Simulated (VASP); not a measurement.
CdTe (zinc blende): computed properties

The numbers are results of PBE GGA, VASP's PBE PAW potentials (set 64) (plane waves; VASP 6.6.1), not measurements.

- space group: F-43m (216)
- cell: a = 6.608 Å, b = 6.608 Å, c = 6.608 Å, α = 90.00°, β = 90.00°, γ = 90.00°
- volume per atom: 36.07 Å^3/atom
- band gap (over mesh and band path): 0.59 eV
- smallest direct gap (over mesh and band path): 0.59 eV
- Hill bulk modulus: 36.1 GPa
- Hill shear modulus: 13.3 GPa
- Poisson's ratio: 0.336
- band-edge character without spin-orbit coupling: direct, Γ to Γ
- band gap with spin-orbit coupling: 0.33 eV
- density: 5.52 g/cm³
- optical Γ-point spectrum (without LO–TO splitting, which raises the LO mode): 132 (×3) cm⁻¹
- C11: 46.8 GPa
- C12: 30.7 GPa
- C44: 18.5 GPa

Space group F-43m (No. 216); a = b = c = 6.6082 Å, α = β = γ = 90.00°

```tsv
atom	site	symmetry	x	y	z
Cd	4a	-43m	0.0000	0.0000	0.0000
Te	4d	-43m	0.7500	0.7500	0.7500
```
(The calculation used a cell of 2 atoms; values per cell refer to that cell.)

Measured: gap 1.63 eV (computed value off by -1.04 eV), as given by Anna Miglio et al., npj Computational Materials (2020), arXiv:2011.12765 [zero-point renormalisation of 16 meV (experimental, the table's column) added back]; a 6.480 Å (computed value off by +2.0 %), as given by M J Lucero et al., Journal of Physics Condensed Matter (2012), arXiv:1111.4515; bulk modulus 42.4 GPa (computed value off by -15.0 %), as given by Cormac Toher et al., Physical Review Materials (2017), arXiv:1611.05714. The calculation is for a static lattice, while the measured a, bulk modulus hold thermal and zero-point effects, which are part of the difference.  Unless said otherwise, spin-orbit coupling is left out, though it shifts the bands of the heavy elements here.

The compound is CdTe in the zinc blende structure. It was relaxed first, which changed the volume by +6 %. Symmetry was kept, so distortions that lower it aren't found.
